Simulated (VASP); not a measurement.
# Mg (P6_3/mmc) in VASP: single point with HSE06

Aim: the single point of Mg with HSE06.

Program: VASP 6.6.1. These are calculated values, not measurements. Logs are shortened: lines on timing, memory, paths and dates and some standing lists are left out, and cuts for length are marked.

**1. The cell of the first run**

The structure is hexagonal, space group P6_3/mmc (No. 194). The conventional cell has a = 3.171 Å, b = 3.171 Å, c = 5.167 Å, α = 90.00°, β = 90.00°, γ = 120.00°. Within 4.2 Å of Mg (site symmetry -6m2) lie 12 Mg at 3.17 Å.

**2. Single point, HSE06**

POSCAR

```
Mg
1.0
    3.1714325566      0.0000000000      0.0000000000
   -1.5857162783      2.7465411604      0.0000000000
    0.0000000000      0.0000000000      5.1672380617
Mg
2
Direct
    0.3333333333      0.6666666667      0.2500000000
    0.6666666667      0.3333333333      0.7500000000
```

INCAR.step1

```
PREC = Accurate
ENCUT = 520
EDIFF = 1E-5
ISMEAR = -1
SIGMA = 0.05
LREAL = False
LASPH = True
NELM = 60
ALGO = Normal
ISIF = 2
LWAVE = True
LCHARG = False
GGA = PE
NBANDS = 9
LUSENCCL = False
```

INCAR.step2

```
PREC = Accurate
ENCUT = 520
EDIFF = 1E-7
ISMEAR = -1
SIGMA = 0.05
LREAL = False
LASPH = True
NELM = 60
ALGO = Normal
ISIF = 2
LWAVE = False
LCHARG = False
GGA = PE
LHFCALC = True
HFSCREEN = 0.2079
PRECFOCK = Normal
ISTART = 1
NBANDS = 9
LUSENCCL = False
```

KPOINTS

```
regular mesh
0
Gamma
  8 8 5
```

Potentials or basis: VASP PAW PBE potentials, release 64 (Mg).

Launch:

```console
> cat potpaw_PBE.64/Mg/POTCAR > POTCAR
> cp INCAR.step1 INCAR
> mpirun -np 1 vasp_std > vasp.out
> cp INCAR.step2 INCAR
> mpirun -np 1 vasp_std > vasp.out
```

OUTCAR:

```text
PREC = Accurate
   ENCUT = 520
   EDIFF = 1E-7
   ISMEAR = -1
   LREAL = False
   LASPH = True
   NELM = 60
   ISIF = 2
   GGA = PE
   LHFCALC = True
   HFSCREEN = 0.2079
   PRECFOCK = Normal
   ISTART = 1

 ion  position               nearest neighbor table
   1  0.333  0.667  0.250-   2 3.17   2 3.17   2 3.17   2 3.17   2 3.17   2 3.17
   2  0.667  0.333  0.750-   1 3.17   1 3.17   1 3.17   1 3.17   1 3.17   1 3.17

  LATTYP: Found a hexagonal cell.
 ALAT       =     3.1714325566
 C/A-ratio  =     1.6293072514

  Lattice vectors:

 A1 = (   3.1714325566,   0.0000000000,   0.0000000000)
 A2 = (  -1.5857162783,   2.7465411604,   0.0000000000)
 A3 = (   0.0000000000,   0.0000000000,   5.1672380617)

Analysis of symmetry for initial positions (statically):
=====================================================================
 Subroutine PRICEL returns:
 Original cell was already a primitive cell.

 Routine SETGRP: Setting up the symmetry group for a
 hexagonal supercell.

 Subroutine GETGRP returns: Found 24 space group operations
 (whereof 12 operations were pure point group operations)
 out of a pool of 24 trial point group operations.

The static configuration has the point symmetry D_3d.
 The point group associated with its full space group is D_6h.

Analysis of symmetry for dynamics (positions and initial velocities):
=====================================================================
 Subroutine PRICEL returns:
 Original cell was already a primitive cell.

 Routine SETGRP: Setting up the symmetry group for a
 hexagonal supercell.

 Subroutine GETGRP returns: Found 24 space group operations
 (whereof 12 operations were pure point group operations)
 out of a pool of 24 trial point group operations.

The dynamic configuration has the point symmetry D_3d.
 The point group associated with its full space group is D_6h.

 Subroutine INISYM returns: Found 24 space group operations
 (whereof 12 operations are pure point group operations),
 and found     1 'primitive' translations

----------------------------------------------------------------------------------------

                                     Primitive cell

  volume of cell :      45.0091

  direct lattice vectors                    reciprocal lattice vectors
     3.171432557  0.000000000  0.000000000     0.315314919  0.182047153 -0.000000000
    -1.585716278  2.746541160  0.000000000     0.000000000  0.364094307  0.000000000
     0.000000000  0.000000000  5.167238062     0.000000000 -0.000000000  0.193526984

  length of vectors
     3.171432557  3.171432557  5.167238062     0.364094307  0.364094307  0.193526984

  position of ions in fractional coordinates (direct lattice)
     0.333333333  0.666666667  0.250000000
     0.666666667  0.333333333  0.750000000

  ion indices of the primitive-cell ions
   primitive index   ion index
                 1           1
                 2           2

----------------------------------------------------------------------------------------

 KPOINTS: regular mesh

Automatic generation of k-mesh.
 Grid dimensions read from file:
 generate k-points for:    8    8    5

 Generating k-lattice:

  Cartesian coordinates                     Fractional coordinates (reciprocal lattice)
     0.039414365  0.022755894 -0.000000000     0.125000000  0.000000000  0.000000000
     0.000000000  0.045511788  0.000000000     0.000000000  0.125000000  0.000000000
     0.000000000 -0.000000000  0.038705397     0.000000000  0.000000000  0.200000000

  Length of vectors
     0.045511788  0.045511788  0.038705397

  Shift w.r.t. Gamma in fractional coordinates (k-lattice)
     0.000000000  0.000000000  0.000000000

 Subroutine IBZKPT returns following result:
 ===========================================

 Found     30 irreducible k-points:

 Following reciprocal coordinates:
            Coordinates               Weight
  0.000000  0.000000  0.000000      1.000000
  0.125000  0.000000  0.000000      6.000000
  0.250000  0.000000  0.000000      6.000000
  0.375000  0.000000  0.000000      6.000000
  0.500000  0.000000  0.000000      3.000000
  0.125000  0.125000  0.000000      6.000000
[... 16 lines left out ...]
  0.250000  0.000000  0.400000     12.000000
  0.375000  0.000000  0.400000     12.000000
 [... further k-points ...]
   k-points           NKPTS =     30   k-points in BZ     NKDIM =    320   number of bands    NBANDS=      9
   number of dos      NEDOS =    301   number of ions     NIONS =      2
   total plane-waves  NPLWV =  23040
   dimension x,y,z NGX =    24 NGY =   24 NGZ =   40
   dimension x,y,z NGXF=    48 NGYF=   48 NGZF=   80
   ions per type =               2
   NGX,Y,Z   is equivalent  to a cutoff of  12.58, 12.58, 12.87 a.u.
   NGXF,Y,Z  is equivalent  to a cutoff of  25.16, 25.16, 25.74 a.u.
 SYSTEM =  unknown system
   PREC   = accura    normal or accurate (medium, high low for compatibility)
   ISTART =      1    job   : 0-new  1-cont  2-samecut
   ICHARG =      0    charge: 1-file 2-atom 10-const
   ISPIN  =      1    spin polarized calculation?
   LNONCOLLINEAR =      F non collinear calculations
   LSORBIT =      F    spin-orbit coupling
   LASPH  =      T    aspherical Exc in radial PAW
   ENCUT  =  520.0 eV  38.22 Ry    6.18 a.u.   5.90  5.90  9.61*2*pi/ulx,y,z
   NELM   =     60;   NELMIN=  2; NELMDL=  0     # of ELM steps
   EDIFF  = 0.1E-06   stopping-criterion for ELM
   LREAL  =      F    real-space projection
   EDIFFG = 0.1E-05   stopping-criterion for IOM
   NSW    =      0    number of steps for IOM
   IBRION =     -1    ionic relax: 0-MD 1-quasi-New 2-CG
   NFREE  =      0    steps in history (QN), initial steepest desc. (CG)
   ISIF   =      2    stress and relaxation
   ISYM   =      3    0-nonsym 1-usesym 2-fastsym
   POTIM  = 0.5000    time-step for ionic-motion
   TEBEG  =    0.0;   TEEND  =   0.0 temperature during run
   PSTRESS=    0.0 pullay stress
   NELECT =       4.0000    total number of electrons
   NUPDOWN=      -1.0000    fix difference up-down
   EMIN   =  10.00;   EMAX   =-10.00  energy-range for DOS
   EFERMI =   0.00;   METHOD = LEGACY
   ISMEAR =    -1;   SIGMA  =   0.05  broadening in eV -4-tet -1-fermi 0-gaus
   EFERMI_NEDOS =   21; number of points for ismear=-14 and -15
   IALGO  =     38    algorithm
   IMIX   =      1    mixing-type and parameters
     AMIX     =   0.40;   BMIX     =  1.00
     AMIX_MAG =   1.60;   BMIX_MAG =  1.00
  volume/ion in A,a.u.               =      22.50       151.87
  Fermi-wavevector in a.u.,A,eV,Ry     =   0.730569  1.380576  7.261860  0.533732
  Thomas-Fermi vector in A             =   1.822572
   LORBIT       =      0    0 simple, 1 ext, 2 COOP (PROOUT), +10 PAW based schemes
   GGA     = PE    functional components
   LHFCALC =     T    Hartree Fock is set to
   PRECFOCK=normal    Normal, Fast or Accurate (Low or Medium for compatibility)
   ENCUT4O =  -1.0   cutoff for four orbital integrals eV
   NKREDX  =     1    reduce k-point grid by
   NKREDY  =     1    reduce k-point grid by
   NKREDZ  =     1    reduce k-point grid by
   AEXX    =    0.2500 exact exchange contribution
   HFSCREEN=    0.2079 screening length (either q_TF or 0.3 A-1)
   HFSCREENC=   0.2079 screening length for correlation (either q_TF or 0.3 A-1)
   ENCUTFOCK=  -1.0 apply spherical cutoff to Coloumb kernel
   IVDW    =     0    specifies the selected vdW correction
   LEPSILON=     F    determine dielectric tensor
   LRPA    =     F    only Hartree local field effects (RPA)
 non-spin polarized calculation
  energy-cutoff  :      520.00
  volume of cell :       45.01
 maximum number of plane-waves:      1224
 NGX is ok and might be reduce to    24
  NGX = 18; NGY = 18; NGZ = 30

 number of electron       4.0000000 magnetization

 Free energy of the ion-electron system (eV)
  ---------------------------------------------------
  ext. energy  EPLUGINS =         0.00000000
  ---------------------------------------------------
  free energy    TOTEN  =        -3.08599921 eV

  energy without entropy =       -3.08103056  energy(sigma->0) =       -3.08351489

 E-fermi :   2.7429     XC(G=0):  -7.1335

 val. band max:        2.7234329835   @ k =   0.5000   0.0000   0.4000
 cond. band min:       3.0396275139   @ k =   0.3750   0.0000   0.0000
 fundamental gap:      0.3161945304
 Fermi energy:         2.7428542441

 k-point     1 :       0.0000    0.0000    0.0000
  band No.  band energies     occupation
      1      -5.3900      2.00000
      2       0.7261      2.00000
      3       1.3075      2.00000
      4      14.6243      0.00000
      5      14.6243      0.00000
      6      14.8224      0.00000
      7      14.8224      0.00000
      8      15.4678      0.00000
      9      17.2381      0.00000

 k-point     2 :       0.1250    0.0000    0.0000
  band No.  band energies     occupation
      1      -5.0321      2.00000
      2       1.0607      2.00000
      3       1.6518      2.00000
      4      10.9139      0.00000
      5      12.8475      0.00000
      6      13.5795      0.00000
      7      15.8080      0.00000
      8      16.2268      0.00000
      9      16.8891      0.00000

 k-point     3 :       0.2500    0.0000    0.0000
  band No.  band energies     occupation
      1      -3.9607      2.00000
      2       2.0599      2.00000
      3       2.6361      1.78862
      4       7.0692      0.00000
      5      11.4952      0.00000
      6      11.5216      0.00000
      7      12.0458      0.00000
      8      13.9346      0.00000
      9      16.1010      0.00000
[... 229 lines left out ...]
 k-point    23 :       0.2500    0.0000    0.4000
  band No.  band energies     occupation
      1      -2.9286      2.00000
      2      -1.6475      2.00000
      3       7.3771      0.00000
      4       8.2965      0.00000
      5       8.9350      0.00000
      6      11.1089      0.00000
      7      12.2812      0.00000
      8      13.2618      0.00000
      9      13.7987      0.00000

 k-point    24 :       0.3750    0.0000    0.4000
  band No.  band energies     occupation
      1      -1.1646      2.00000
      2       0.0864      2.00000
      3       4.3502      0.00000
      4       5.4926      0.00000
      5       9.4074      0.00000
      6      11.4688      0.00000
      7      11.7184      0.00000
      8      12.4518      0.00000
      9      13.1381      0.00000

 [... further k-points ...]

------------------------ aborting loop because EDIFF is reached ----------------------------------------

  FORCE on cell =-STRESS in cart. coord.  units (eV):
  Direction    XX          YY          ZZ          XY          YZ          ZX
  --------------------------------------------------------------------------------------
  -------------------------------------------------------------------------------------
  Total        0.1220311      0.1220311      0.1835033      0.0000000      0.0000000      0.0000000
  in kB        4.3439110      4.3439110      6.5321224      0.0000000      0.0000000      0.0000000
  external PRESSURE =       5.0733148 kB  Pullay stress =       0.0000000 kB

 VOLUME and BASIS-vectors are now :
 -----------------------------------------------------------------------------
  energy-cutoff  :      520.00
  volume of cell :       45.01
      direct lattice vectors                 reciprocal lattice vectors
     3.171432557  0.000000000  0.000000000     0.315314919  0.182047153 -0.000000000
    -1.585716278  2.746541160  0.000000000     0.000000000  0.364094307  0.000000000
     0.000000000  0.000000000  5.167238062     0.000000000 -0.000000000  0.193526984

 POSITION                                       TOTAL-FORCE (eV/Angst)
 -----------------------------------------------------------------------------------
     -0.00000      1.83103      1.29181        -0.000000      0.000000     -0.000000
      1.58572      0.91551      3.87543         0.000000      0.000000      0.000000
 -----------------------------------------------------------------------------------
    total drift:                               -0.000000     -0.000000     -0.000000

  FREE ENERGIE OF THE ION-ELECTRON SYSTEM (eV)
  ---------------------------------------------------
  free  energy   TOTEN  =        -3.0859992145 eV

  energy  without entropy=       -3.0810305608  energy(sigma->0) =       -3.08351489
```

Run time: 29 min. Hardware: 1 × NVIDIA H100 80GB with 1 thread of AMD EPYC 7R13 (Zen 3), shared host; peak memory 1.2 GiB.

What came out:

| Quantity | Value |
| --- | --- |
| Free energy | -3.0860 eV |
| Pressure | 0.5 GPa |
| Band gap on the k mesh | zero (bands 2 and 3 overlap by 2.54 eV) |

Stress tensor (GPa, compression positive):
```
0.43 0.00 0.00
0.00 0.43 0.00
0.00 0.00 0.65
```

Caveat: the PAW data sets were made with another functional, which shifts forces and pressure a little.

The gap in the log of VASP goes by the Fermi energy; the results here count the filled bands.